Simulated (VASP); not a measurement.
# BaBe3 (I4/mmm) in VASP: a series of runs

One crystal, BaBe3, is run at these levels: PBE; tasks: single point.

All numbers are computed with VASP 6.6.1; they aren't measurements. Logs are shortened: lines on timing, memory, paths and dates and some standing lists are left out, and cuts for length are marked.

## 1. The cell of the first run

It takes space group I4/mmm (No. 139, tetragonal). The conventional cell has a = 5.032 Å, b = 5.032 Å, c = 7.159 Å, α = 90.00°, β = 90.00°, γ = 90.00°. Ba (site symmetry 4/mmm) is surrounded by 8 Be at 3.09 Å. Be (site symmetry 4/mmm) is surrounded by 8 Be at 3.09 Å. Be (site symmetry -4m2) has 4 Ba at 3.09 Å and 4 Be at 3.09 Å as nearest neighbours.

The cell comes from a database or a generator and needn't be the stable form of this composition.

## 2. Single point, PBE (Mg replaced by Be, lengths x 0.873, strained and moved within the space group)

File INCAR:

```
PREC = Accurate ; ENCUT = 520
EDIFF = 1E-6 ; ISMEAR = 0
SIGMA = 0.1 ; LREAL = False
LASPH = True ; NELM = 100
ALGO = Normal ; ISIF = 2
LWAVE = False ; LCHARG = False
GGA = PE ; NBANDS = 16
```

File KPOINTS:

```
Automatic mesh
0
Gamma
  12 12 12
```

File POSCAR:

```
BaBe3
1.0
   -2.5158552526      2.5158552526      3.5793658333
    2.5158552526     -2.5158552526      3.5793658333
    2.5158552526      2.5158552526     -3.5793658333
Ba Be
1 3
Direct
    0.0000000000      0.0000000000      0.0000000000
    0.5000000000      0.5000000000      0.0000000000
    0.7500000000      0.2500000000      0.5000000000
    0.2500000000      0.7500000000      0.5000000000
```

Potentials or basis: VASP PAW PBE potentials, release 64 (Ba_sv, Be).

Launch:

```
cat potpaw_PBE.64/Ba_sv/POTCAR potpaw_PBE.64/Be/POTCAR > POTCAR
mpirun -np 1 vasp_std > vasp.out
```

OUTCAR:

```text
PREC = Accurate
   ENCUT = 520
   EDIFF = 1E-6
   ISMEAR = 0
   LREAL = False
   LASPH = True
   NELM = 100
   ISIF = 2
   GGA = PE

 ion  position               nearest neighbor table
   1  0.000  0.000  0.000-   3 3.09   4 3.09   3 3.09   4 3.09   3 3.09   4 3.09   3 3.09   4 3.09
                             2 3.56   2 3.56   2 3.56   2 3.56
   2  0.500  0.500  0.000-   1 3.56   1 3.56   1 3.56   1 3.56
   3  0.750  0.250  0.500-   1 3.09   1 3.09   1 3.09   1 3.09
   4  0.250  0.750  0.500-   1 3.09   1 3.09   1 3.09   1 3.09

  LATTYP: Found a body centered tetragonal cell.
 ALAT       =     5.0317105052
 C/A-ratio  =     1.4227232785

  Lattice vectors:

 A1 = (  -2.5158552526,   2.5158552526,   3.5793658333)
 A2 = (   2.5158552526,  -2.5158552526,   3.5793658333)
 A3 = (   2.5158552526,   2.5158552526,  -3.5793658333)

Analysis of symmetry for initial positions (statically):
=====================================================================
 Subroutine PRICEL returns:
 Original cell was already a primitive cell.

 Routine SETGRP: Setting up the symmetry group for a
 body centered tetragonal supercell.

 Subroutine GETGRP returns: Found 16 space group operations
 (whereof 16 operations were pure point group operations)
 out of a pool of 16 trial point group operations.

The static configuration has the point symmetry D_4h.

Analysis of symmetry for dynamics (positions and initial velocities):
=====================================================================
 Subroutine PRICEL returns:
 Original cell was already a primitive cell.

 Routine SETGRP: Setting up the symmetry group for a
 body centered tetragonal supercell.

 Subroutine GETGRP returns: Found 16 space group operations
 (whereof 16 operations were pure point group operations)
 out of a pool of 16 trial point group operations.

The dynamic configuration has the point symmetry D_4h.

 Subroutine INISYM returns: Found 16 space group operations
 (whereof 16 operations are pure point group operations),
 and found     1 'primitive' translations

----------------------------------------------------------------------------------------

                                     Primitive cell

  volume of cell :      90.6228

  direct lattice vectors                    reciprocal lattice vectors
    -2.515855253  2.515855253  3.579365833     0.000000000  0.198739574  0.139689549
     2.515855253 -2.515855253  3.579365833     0.198739574  0.000000000  0.139689549
     2.515855253  2.515855253 -3.579365833     0.198739574  0.198739574  0.000000000

  length of vectors
     5.046871811  5.046871811  5.046871811     0.242920951  0.242920951  0.281060200

  position of ions in fractional coordinates (direct lattice)
     0.000000000  0.000000000  0.000000000
     0.500000000  0.500000000  0.000000000
     0.750000000  0.250000000  0.500000000
     0.250000000  0.750000000  0.500000000

  ion indices of the primitive-cell ions
   primitive index   ion index
                 1           1
                 2           2
                 3           3
                 4           4

----------------------------------------------------------------------------------------

 KPOINTS: Automatic mesh

Automatic generation of k-mesh.
 Grid dimensions read from file:
 generate k-points for:   12   12   12

 Generating k-lattice:

  Cartesian coordinates                     Fractional coordinates (reciprocal lattice)
     0.000000000  0.016561631  0.011640796     0.083333333  0.000000000  0.000000000
     0.016561631  0.000000000  0.011640796     0.000000000  0.083333333  0.000000000
     0.016561631  0.016561631  0.000000000     0.000000000  0.000000000  0.083333333

  Length of vectors
     0.020243413  0.020243413  0.023421683

  Shift w.r.t. Gamma in fractional coordinates (k-lattice)
     0.000000000  0.000000000  0.000000000

 Subroutine IBZKPT returns following result:
 ===========================================

 Found    163 irreducible k-points:

 Following reciprocal coordinates:
            Coordinates               Weight
  0.000000  0.000000  0.000000      1.000000
  0.083333  0.000000 -0.000000      8.000000
  0.166667  0.000000 -0.000000      8.000000
  0.250000  0.000000 -0.000000      8.000000
  0.333333  0.000000 -0.000000      8.000000
  0.416667  0.000000  0.000000      8.000000
[... 16 lines left out ...]
  0.500000  0.166667  0.000000     16.000000
 -0.416667  0.166667 -0.000000     16.000000
 [... further k-points ...]
   k-points           NKPTS =    163   k-points in BZ     NKDIM =    163   number of bands    NBANDS=     16
   number of dos      NEDOS =    301   number of ions     NIONS =      4
   total plane-waves  NPLWV =  64000
   dimension x,y,z NGX =    40 NGY =   40 NGZ =   40
   dimension x,y,z NGXF=    80 NGYF=   80 NGZF=   80
   ions per type =               1   3
   NGX,Y,Z   is equivalent  to a cutoff of  13.18, 13.18, 13.18 a.u.
   NGXF,Y,Z  is equivalent  to a cutoff of  26.35, 26.35, 26.35 a.u.
 SYSTEM =  unknown system
   PREC   = accura    normal or accurate (medium, high low for compatibility)
   ISTART =      0    job   : 0-new  1-cont  2-samecut
   ICHARG =      2    charge: 1-file 2-atom 10-const
   ISPIN  =      1    spin polarized calculation?
   LNONCOLLINEAR =      F non collinear calculations
   LSORBIT =      F    spin-orbit coupling
   LASPH  =      T    aspherical Exc in radial PAW
   ENCUT  =  520.0 eV  38.22 Ry    6.18 a.u.   9.38  9.38  9.38*2*pi/ulx,y,z
   NELM   =    100;   NELMIN=  2; NELMDL= -5     # of ELM steps
   EDIFF  = 0.1E-05   stopping-criterion for ELM
   LREAL  =      F    real-space projection
   EDIFFG = 0.1E-04   stopping-criterion for IOM
   NSW    =      0    number of steps for IOM
   IBRION =     -1    ionic relax: 0-MD 1-quasi-New 2-CG
   NFREE  =      0    steps in history (QN), initial steepest desc. (CG)
   ISIF   =      2    stress and relaxation
   ISYM   =      2    0-nonsym 1-usesym 2-fastsym
   POTIM  = 0.5000    time-step for ionic-motion
   TEBEG  =    0.0;   TEEND  =   0.0 temperature during run
   PSTRESS=    0.0 pullay stress
   NELECT =      16.0000    total number of electrons
   NUPDOWN=      -1.0000    fix difference up-down
   EMIN   =  10.00;   EMAX   =-10.00  energy-range for DOS
   EFERMI =   0.00;   METHOD = LEGACY
   ISMEAR =     0;   SIGMA  =   0.10  broadening in eV -4-tet -1-fermi 0-gaus
   EFERMI_NEDOS =   21; number of points for ismear=-14 and -15
   IALGO  =     38    algorithm
   IMIX   =      4    mixing-type and parameters
     AMIX     =   0.40;   BMIX     =  1.00
     AMIX_MAG =   1.60;   BMIX_MAG =  1.00
  volume/ion in A,a.u.               =      22.66       152.89
  Fermi-wavevector in a.u.,A,eV,Ry     =   0.918408  1.735540 11.476152  0.843473
  Thomas-Fermi vector in A             =   2.043486
   LORBIT       =      0    0 simple, 1 ext, 2 COOP (PROOUT), +10 PAW based schemes
   GGA     = PE    functional components
   LHFCALC =     F    Hartree Fock is set to
   AEXX    =    0.0000 exact exchange contribution
   IVDW    =     0    specifies the selected vdW correction
   LEPSILON=     F    determine dielectric tensor
   LRPA    =     F    only Hartree local field effects (RPA)
 non-spin polarized calculation
 Gauss-broadening in eV      SIGMA  =   0.10
  energy-cutoff  :      520.00
  volume of cell :       90.62
 maximum number of plane-waves:      2461
 NGX is ok and might be reduce to    40
   NGX = 19   NGY = 19   NGZ = 19

 number of electron      16.0000000 magnetization

 Free energy of the ion-electron system (eV)
  ---------------------------------------------------
  ext. energy  EPLUGINS =         0.00000000
  ---------------------------------------------------
  free energy    TOTEN  =        -8.92184792 eV

  energy without entropy =       -8.90831512  energy(sigma->0) =       -8.91508152

 E-fermi :   1.8644     XC(G=0):  -8.6557

 val. band max:        1.8609738887   @ k =  -0.4167   0.4167   0.0000
 cond. band min:       1.8644755887   @ k =   0.5000   0.3333   0.0000
 fundamental gap:      0.0035017000
 Fermi energy:         1.8644033636

 k-point     1 :       0.0000    0.0000    0.0000
  band No.  band energies     occupation
      1     -24.8598      2.00000
      2     -10.1656      2.00000
      3     -10.1640      2.00000
      4     -10.1640      2.00000
      5      -3.4303      2.00000
      6       1.5846      1.99992
[... 8 lines left out ...]
     15       5.2205      0.00000
     16       7.9309      0.00000

 k-point     2 :       0.0833    0.0000   -0.0000
  band No.  band energies     occupation
      1     -24.8590      2.00000
      2     -10.1865      2.00000
      3     -10.1678      2.00000
      4     -10.1666      2.00000
      5      -3.3482      2.00000
      6       1.2838      2.00000
[... 8 lines left out ...]
     15       5.5252      0.00000
     16       7.6103      0.00000

 k-point     3 :       0.1667    0.0000   -0.0000
  band No.  band energies     occupation
      1     -24.8568      2.00000
      2     -10.2449      2.00000
      3     -10.1752      2.00000
      4     -10.1736      2.00000
      5      -3.1129      2.00000
      6       0.7528      2.00000
[... 8 lines left out ...]
     15       6.2757      0.00000
     16       6.8638      0.00000

 k-point     4 :       0.2500    0.0000   -0.0000
  band No.  band energies     occupation
      1     -24.8537      2.00000
      2     -10.3219      2.00000
      3     -10.1852      2.00000
      4     -10.1831      2.00000
      5      -2.7544      2.00000
      6       0.2251      2.00000
[... 8 lines left out ...]
     15       7.0050      0.00000
     16       7.0132      0.00000
[... 324 lines left out ...]
 k-point    22 :       0.4167    0.1667    0.0000
  band No.  band energies     occupation
      1     -24.8464      2.00000
      2     -10.4391      2.00000
      3     -10.2586      2.00000
      4     -10.2157      2.00000
      5      -1.3358      2.00000
      6      -0.8980      2.00000
[... 8 lines left out ...]
     15       7.2614      0.00000
     16       8.4203      0.00000

 k-point    23 :       0.5000    0.1667    0.0000
  band No.  band energies     occupation
      1     -24.8466      2.00000
      2     -10.4366      2.00000
      3     -10.2485      2.00000
      4     -10.2223      2.00000
      5      -1.4771      2.00000
      6      -0.7731      2.00000
[... 8 lines left out ...]
     15       7.3228      0.00000
     16       8.4423      0.00000

 k-point    24 :      -0.4167    0.1667   -0.0000
  band No.  band energies     occupation
      1     -24.8481      2.00000
      2     -10.4056      2.00000
      3     -10.2328      2.00000
      4     -10.2226      2.00000
      5      -1.9363      2.00000
      6      -0.3383      2.00000
[... 8 lines left out ...]
     15       7.0940      0.00000
     16       7.7855      0.00000

 [... further k-points ...]

------------------------ aborting loop because EDIFF is reached ----------------------------------------

  FORCE on cell =-STRESS in cart. coord.  units (eV):
  Direction    XX          YY          ZZ          XY          YZ          ZX
  --------------------------------------------------------------------------------------
  -------------------------------------------------------------------------------------
  Total       -3.1554944     -3.1554944     -3.2392148      0.0000000     -0.0000000      0.0000000
  in kB      -55.7879776    -55.7879776    -57.2681236      0.0000000     -0.0000000      0.0000000
  external PRESSURE =     -56.2813596 kB  Pullay stress =       0.0000000 kB

 VOLUME and BASIS-vectors are now :
 -----------------------------------------------------------------------------
  energy-cutoff  :      520.00
  volume of cell :       90.62
      direct lattice vectors                 reciprocal lattice vectors
    -2.515855253  2.515855253  3.579365833     0.000000000  0.198739574  0.139689549
     2.515855253 -2.515855253  3.579365833     0.198739574  0.000000000  0.139689549
     2.515855253  2.515855253 -3.579365833     0.198739574  0.198739574  0.000000000

 POSITION                                       TOTAL-FORCE (eV/Angst)
 -----------------------------------------------------------------------------------
      0.00000      0.00000      0.00000        -0.000000      0.000000      0.000000
      0.00000      0.00000      3.57937        -0.000000      0.000000      0.000000
     -0.00000      2.51586      1.78968         0.000000      0.000000     -0.000000
      2.51586     -0.00000      1.78968         0.000000     -0.000000     -0.000000
 -----------------------------------------------------------------------------------
    total drift:                               -0.000000     -0.000000      0.000000

  FREE ENERGIE OF THE ION-ELECTRON SYSTEM (eV)
  ---------------------------------------------------
  free  energy   TOTEN  =        -8.9218479215 eV

  energy  without entropy=       -8.9083151243  energy(sigma->0) =       -8.91508152
```

Run time: 2.9 min. Hardware: 1 thread of Intel Xeon Platinum 8488C (Sapphire Rapids), shared host; peak memory 0.4 GiB.

What came out:

* Free energy: -8.9218 eV
* Pressure: -5.6 GPa
* Band gap on the k mesh: none (metal or under the smearing width)

## 3. Single point, PBE (Mg replaced by Be, lengths x 0.873, strained and moved within the space group)

File INCAR:

```
PREC = Accurate
ENCUT = 520
EDIFF = 1E-7
ISMEAR = 0
SIGMA = 0.1
LREAL = False
LASPH = True
NELM = 100
ALGO = Normal
ISIF = 2
LWAVE = False
LCHARG = True
GGA = PE
LELF = True
LVHAR = True
NBANDS = 16
```

File KPOINTS:

```
regular mesh
0
Gamma
  6 6 6
```

POSCAR is that of step 2.

Potentials or basis: VASP PAW PBE potentials, release 64 (Ba_sv, Be).

Launch:

```
cat potpaw_PBE.64/Ba_sv/POTCAR potpaw_PBE.64/Be/POTCAR > POTCAR
mpirun -np 1 vasp_std > vasp.out
```

Run time: 47 s. Hardware: 1 thread of Intel Xeon Platinum 8488C (Sapphire Rapids), shared host; peak memory 0.25 GiB.

The run converged. Its results:

| Quantity | Value |
| --- | --- |
| Free energy | -8.9107 eV |
| Pressure | -5.6 GPa |
| Band gap on the k mesh | none (metal or under the smearing width) |

Stress tensor (GPa, compression positive):
```
-5.56  0.00  0.00
 0.00 -5.56  0.00
 0.00  0.00 -5.67
```

Levels at points of the mesh, in eV from the Fermi level:
| k point | band 6 | band 7 | band 8 | band 9 | band 10 | band 11 |
| --- | --- | --- | --- | --- | --- | --- |
| (0.00, 0.00, 0.00) | -0.29 | -0.29 | -0.28 | 0.97 | 1.79 | 1.84 |
| (0.50, 0.00, 0.00) | -2.86 | -0.53 | -0.51 | 0.92 | 2.32 | 2.60 |
| (0.50, 0.50, 0.00) | -2.06 | -2.00 | 0.07 | 0.10 | 2.60 | 2.98 |
| (0.50, 0.50, 0.50) | -2.10 | -1.97 | 0.10 | 0.10 | 2.63 | 3.04 |
